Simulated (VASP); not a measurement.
# SrCd (Pm-3m) in VASP: single point with r2SCAN

Aim: the single point of SrCd with r2SCAN.

Everything below comes from runs of VASP 6.6.1. Logs are shortened: lines on timing, memory, paths and dates and some standing lists are left out, and cuts for length are marked.

### 1 The cell of the first run

Symmetry: Pm-3m, No. 221, cubic system. Conventional cell: a = 4.003 Å, b = 4.003 Å, c = 4.003 Å, α = 90.00°, β = 90.00°, γ = 90.00°. Sr (site symmetry m-3m) has 8 Cd at 3.47 Å and 6 Sr at 4.00 Å within 4.6 Å. Within 4.6 Å of Cd (site symmetry m-3m) lie 8 Sr at 3.47 Å and 6 Cd at 4.00 Å.

### 2 Single point, r2SCAN

Contents of POSCAR:

```
SrCd
1.0
    4.0030000000      0.0000000000      0.0000000000
    0.0000000000      4.0030000000      0.0000000000
    0.0000000000      0.0000000000      4.0030000000
Sr Cd
1 1
Direct
    0.5000000000      0.5000000000      0.5000000000
    0.0000000000      0.0000000000      0.0000000000
```

Contents of INCAR.step1:

```
PREC     = Accurate       # precision mode
ENCUT    = 550            # plane-wave cutoff, eV
ISMEAR   = 0              # smearing method
SIGMA    = 0.05           # smearing width, eV
LREAL    = False          # projectors in reciprocal space
LASPH    = True           # aspherical terms in the spheres
NELM     = 120            # most SCF steps
NBANDS   = 18             # bands
GGA      = PE             # functional
ALGO     = Normal         # electronic algorithm
EDIFF    = 1E-5           # SCF threshold, eV
LWAVE    = True           # write WAVECAR
LCHARG   = False          # write CHGCAR
GGA_COMPAT= False
```

Contents of INCAR.step2:

```
PREC     = Accurate       # precision mode
ENCUT    = 550            # plane-wave cutoff, eV
EDIFF    = 1E-6           # SCF threshold, eV
ISMEAR   = 0              # smearing method
SIGMA    = 0.05           # smearing width, eV
LREAL    = False          # projectors in reciprocal space
LASPH    = True           # aspherical terms in the spheres
NELM     = 120            # most SCF steps
ALGO     = Normal         # electronic algorithm
ISIF     = 2              # what is computed and relaxed
LWAVE    = False          # write WAVECAR
LCHARG   = True           # write CHGCAR
METAGGA  = R2SCAN         # meta-GGA
LMIXTAU  = True         
LELF     = True           # ELF
LVHAR    = True         
NBANDS   = 18             # bands
ISTART   = 1            
GGA_COMPAT= False
```

Contents of KPOINTS:

```
regular mesh
0
Gamma
  10 10 10
```

Potentials or basis: VASP PAW PBE potentials, release 64 (Sr_sv, Cd).

On the command line:

```sh
$ cat potpaw_PBE.64/Sr_sv/POTCAR potpaw_PBE.64/Cd/POTCAR > POTCAR
$ cp INCAR.step1 INCAR
$ mpirun -np 1 vasp_std > vasp.out
$ cp INCAR.step2 INCAR
$ mpirun -np 1 vasp_std > vasp.out
```

OUTCAR:

```text
PREC = Accurate
   ENCUT = 550
   EDIFF = 1E-6
   ISMEAR = 0
   LREAL = False
   LASPH = True
   NELM = 120
   ISIF = 2
   METAGGA = R2SCAN
   ISTART = 1

 ion  position               nearest neighbor table
   1  0.500  0.500  0.500-   2 3.47   2 3.47   2 3.47   2 3.47   2 3.47   2 3.47   2 3.47   2 3.47

   2  0.000  0.000  0.000-   1 3.47   1 3.47   1 3.47   1 3.47   1 3.47   1 3.47   1 3.47   1 3.47

  LATTYP: Found a simple cubic cell.
 ALAT       =     4.0030000000

  Lattice vectors:

 A1 = (   4.0030000000,   0.0000000000,   0.0000000000)
 A2 = (   0.0000000000,   4.0030000000,   0.0000000000)
 A3 = (   0.0000000000,   0.0000000000,   4.0030000000)

Analysis of symmetry for initial positions (statically):
=====================================================================
 Subroutine PRICEL returns:
 Original cell was already a primitive cell.

 Routine SETGRP: Setting up the symmetry group for a
 simple cubic supercell.

 Subroutine GETGRP returns: Found 48 space group operations
 (whereof 48 operations were pure point group operations)
 out of a pool of 48 trial point group operations.

The static configuration has the point symmetry O_h .

Analysis of symmetry for dynamics (positions and initial velocities):
=====================================================================
 Subroutine PRICEL returns:
 Original cell was already a primitive cell.

 Routine SETGRP: Setting up the symmetry group for a
 simple cubic supercell.

 Subroutine GETGRP returns: Found 48 space group operations
 (whereof 48 operations were pure point group operations)
 out of a pool of 48 trial point group operations.

The dynamic configuration has the point symmetry O_h .

 Subroutine INISYM returns: Found 48 space group operations
 (whereof 48 operations are pure point group operations),
 and found     1 'primitive' translations

----------------------------------------------------------------------------------------

                                     Primitive cell

  volume of cell :      64.1441

  direct lattice vectors                    reciprocal lattice vectors
     4.003000000  0.000000000  0.000000000     0.249812641  0.000000000  0.000000000
     0.000000000  4.003000000  0.000000000     0.000000000  0.249812641  0.000000000
     0.000000000  0.000000000  4.003000000     0.000000000  0.000000000  0.249812641

  length of vectors
     4.003000000  4.003000000  4.003000000     0.249812641  0.249812641  0.249812641

  position of ions in fractional coordinates (direct lattice)
     0.500000000  0.500000000  0.500000000
     0.000000000  0.000000000  0.000000000

  ion indices of the primitive-cell ions
   primitive index   ion index
                 1           1
                 2           2

----------------------------------------------------------------------------------------

 KPOINTS: regular mesh

Automatic generation of k-mesh.
 Grid dimensions read from file:
 generate k-points for:   10   10   10

 Generating k-lattice:

  Cartesian coordinates                     Fractional coordinates (reciprocal lattice)
     0.024981264  0.000000000  0.000000000     0.100000000  0.000000000  0.000000000
     0.000000000  0.024981264  0.000000000     0.000000000  0.100000000  0.000000000
     0.000000000  0.000000000  0.024981264     0.000000000  0.000000000  0.100000000

  Length of vectors
     0.024981264  0.024981264  0.024981264

  Shift w.r.t. Gamma in fractional coordinates (k-lattice)
     0.000000000  0.000000000  0.000000000

 Subroutine IBZKPT returns following result:
 ===========================================

 Found     56 irreducible k-points:

 Following reciprocal coordinates:
            Coordinates               Weight
  0.000000  0.000000  0.000000      1.000000
  0.100000  0.000000  0.000000      6.000000
  0.200000  0.000000  0.000000      6.000000
  0.300000  0.000000  0.000000      6.000000
  0.400000  0.000000  0.000000      6.000000
  0.500000  0.000000  0.000000      3.000000
[... 16 lines left out ...]
  0.200000  0.100000  0.100000     24.000000
  0.300000  0.100000  0.100000     24.000000
 [... further k-points ...]
   k-points           NKPTS =     56   k-points in BZ     NKDIM =     56   number of bands    NBANDS=     18
   number of dos      NEDOS =    301   number of ions     NIONS =      2
   total plane-waves  NPLWV =  32768
   dimension x,y,z NGX =    32 NGY =   32 NGZ =   32
   dimension x,y,z NGXF=    64 NGYF=   64 NGZF=   64
   ions per type =               1   1
   NGX,Y,Z   is equivalent  to a cutoff of  13.29, 13.29, 13.29 a.u.
   NGXF,Y,Z  is equivalent  to a cutoff of  26.58, 26.58, 26.58 a.u.
 SYSTEM =  unknown system
   PREC   = accura    normal or accurate (medium, high low for compatibility)
   ISTART =      1    job   : 0-new  1-cont  2-samecut
   ICHARG =      0    charge: 1-file 2-atom 10-const
   ISPIN  =      1    spin polarized calculation?
   LNONCOLLINEAR =      F non collinear calculations
   LSORBIT =      F    spin-orbit coupling
   LASPH  =      T    aspherical Exc in radial PAW
   ENCUT  =  550.0 eV  40.42 Ry    6.36 a.u.   7.65  7.65  7.65*2*pi/ulx,y,z
   NELM   =    120;   NELMIN=  2; NELMDL=  0     # of ELM steps
   EDIFF  = 0.1E-05   stopping-criterion for ELM
   LREAL  =      F    real-space projection
   EDIFFG = 0.1E-04   stopping-criterion for IOM
   NSW    =      0    number of steps for IOM
   IBRION =     -1    ionic relax: 0-MD 1-quasi-New 2-CG
   NFREE  =      0    steps in history (QN), initial steepest desc. (CG)
   ISIF   =      2    stress and relaxation
   ISYM   =      2    0-nonsym 1-usesym 2-fastsym
   POTIM  = 0.5000    time-step for ionic-motion
   TEBEG  =    0.0;   TEEND  =   0.0 temperature during run
   PSTRESS=    0.0 pullay stress
   NELECT =      22.0000    total number of electrons
   NUPDOWN=      -1.0000    fix difference up-down
   EMIN   =  10.00;   EMAX   =-10.00  energy-range for DOS
   EFERMI =   0.00;   METHOD = LEGACY
   ISMEAR =     0;   SIGMA  =   0.05  broadening in eV -4-tet -1-fermi 0-gaus
   EFERMI_NEDOS =   21; number of points for ismear=-14 and -15
   IALGO  =     38    algorithm
   IMIX   =      4    mixing-type and parameters
     AMIX     =   0.40;   BMIX     =  1.00
     AMIX_MAG =   1.60;   BMIX_MAG =  1.00
  volume/ion in A,a.u.               =      32.07       216.43
  Fermi-wavevector in a.u.,A,eV,Ry     =   1.145944  2.165521 17.867009  1.313188
  Thomas-Fermi vector in A             =   2.282631
   LORBIT       =      0    0 simple, 1 ext, 2 COOP (PROOUT), +10 PAW based schemes
   METAGGA = R2SCAN    functional components
   LHFCALC =     F    Hartree Fock is set to
   AEXX    =    0.0000 exact exchange contribution
   IVDW    =     0    specifies the selected vdW correction
   LEPSILON=     F    determine dielectric tensor
   LRPA    =     F    only Hartree local field effects (RPA)
 non-spin polarized calculation
 Gauss-broadening in eV      SIGMA  =   0.05
  energy-cutoff  :      550.00
  volume of cell :       64.14
 maximum number of plane-waves:      1924
 NGX is ok and might be reduce to    32
   NGX = 15   NGY = 15   NGZ = 15

 number of electron      22.0000010 magnetization

 Free energy of the ion-electron system (eV)
  ---------------------------------------------------
  ext. energy  EPLUGINS =         0.00000000
  ---------------------------------------------------
  free energy    TOTEN  =       -35.89717651 eV

  energy without entropy =      -35.89526299  energy(sigma->0) =      -35.89621975

 E-fermi :   2.2653     XC(G=0):  -9.7255

 val. band max:        2.2399430512   @ k =   0.4000   0.4000   0.1000
 cond. band min:       2.2659069944   @ k =   0.3000   0.2000   0.2000
 fundamental gap:      0.0259639432
 Fermi energy:         2.2652734638

 k-point     1 :       0.0000    0.0000    0.0000
  band No.  band energies     occupation
      1     -34.9440      2.00000
      2     -16.2665      2.00000
      3     -16.2665      2.00000
      4     -16.2665      2.00000
      5      -6.7608      2.00000
      6      -6.7608      2.00000
[... 10 lines left out ...]
     17       7.9144      0.00000
     18       7.9144      0.00000

 k-point     2 :       0.1000    0.0000    0.0000
  band No.  band energies     occupation
      1     -34.9428      2.00000
      2     -16.2887      2.00000
      3     -16.2648      2.00000
      4     -16.2648      2.00000
      5      -6.7581      2.00000
      6      -6.7429      2.00000
[... 10 lines left out ...]
     17       8.3181      0.00000
     18       8.3181      0.00000

 k-point     3 :       0.2000    0.0000    0.0000
  band No.  band energies     occupation
      1     -34.9398      2.00000
      2     -16.3461      2.00000
      3     -16.2605      2.00000
      4     -16.2605      2.00000
      5      -6.7509      2.00000
      6      -6.6963      2.00000
[... 10 lines left out ...]
     17       9.1027      0.00000
     18       9.1027      0.00000

 k-point     4 :       0.3000    0.0000    0.0000
  band No.  band energies     occupation
      1     -34.9360      2.00000
      2     -16.4158      2.00000
      3     -16.2551      2.00000
      4     -16.2551      2.00000
      5      -6.7421      2.00000
      6      -6.6390      2.00000
[... 375 lines left out ...]
      4     -16.2827      2.00000
      5      -6.7303      2.00000
      6      -6.7303      2.00000
[... 10 lines left out ...]
     17       8.2767      0.00000
     18       8.6272      0.00000

 k-point    23 :       0.2000    0.1000    0.1000
  band No.  band energies     occupation
      1     -34.9375      2.00000
      2     -16.3415      2.00000
      3     -16.2810      2.00000
      4     -16.2782      2.00000
      5      -6.7244      2.00000
      6      -6.6836      2.00000
[... 10 lines left out ...]
     17       9.0079      0.00000
     18       9.1531      0.00000

 k-point    24 :       0.3000    0.1000    0.1000
  band No.  band energies     occupation
      1     -34.9338      2.00000
      2     -16.4097      2.00000
      3     -16.2744      2.00000
      4     -16.2726      2.00000
      5      -6.7171      2.00000
      6      -6.6354      2.00000
[... 10 lines left out ...]
     17       9.4455      0.00000
     18      10.0572      0.00000

 [... further k-points ...]

------------------------ aborting loop because EDIFF is reached ----------------------------------------

  FORCE on cell =-STRESS in cart. coord.  units (eV):
  Direction    XX          YY          ZZ          XY          YZ          ZX
  --------------------------------------------------------------------------------------
  -------------------------------------------------------------------------------------
  Total        0.3865001      0.3865001      0.3865001      0.0000000      0.0000000      0.0000000
  in kB        9.6539141      9.6539141      9.6539141      0.0000000      0.0000000      0.0000000
  external PRESSURE =       9.6539141 kB  Pullay stress =       0.0000000 kB

 VOLUME and BASIS-vectors are now :
 -----------------------------------------------------------------------------
  energy-cutoff  :      550.00
  volume of cell :       64.14
      direct lattice vectors                 reciprocal lattice vectors
     4.003000000  0.000000000  0.000000000     0.249812641  0.000000000  0.000000000
     0.000000000  4.003000000  0.000000000     0.000000000  0.249812641  0.000000000
     0.000000000  0.000000000  4.003000000     0.000000000  0.000000000  0.249812641

 POSITION                                       TOTAL-FORCE (eV/Angst)
 -----------------------------------------------------------------------------------
      2.00150      2.00150      2.00150         0.000000      0.000000      0.000000
      0.00000      0.00000      0.00000         0.000000      0.000000      0.000000
 -----------------------------------------------------------------------------------
    total drift:                                0.000000      0.000000     -0.000000

  FREE ENERGIE OF THE ION-ELECTRON SYSTEM (eV)
  ---------------------------------------------------
  free  energy   TOTEN  =       -35.8971765141 eV

  energy  without entropy=      -35.8952629881  energy(sigma->0) =      -35.89621975
```

Run time: 2.7 min. Hardware: 1 thread of Intel Xeon (Emerald Rapids), shared host; peak memory 0.24 GiB.

What came out:

```yaml
Free_energy: -35.8972 eV
Pressure: 1.0 GPa
Band_gap_on_the_k_mesh: zero (bands 11 and 12 overlap by 2.46 eV)
```

Caveat: the PAW data sets were made with another functional, which shifts forces and pressure a little.

The gap in the log of VASP goes by the Fermi energy; the results here count the filled bands.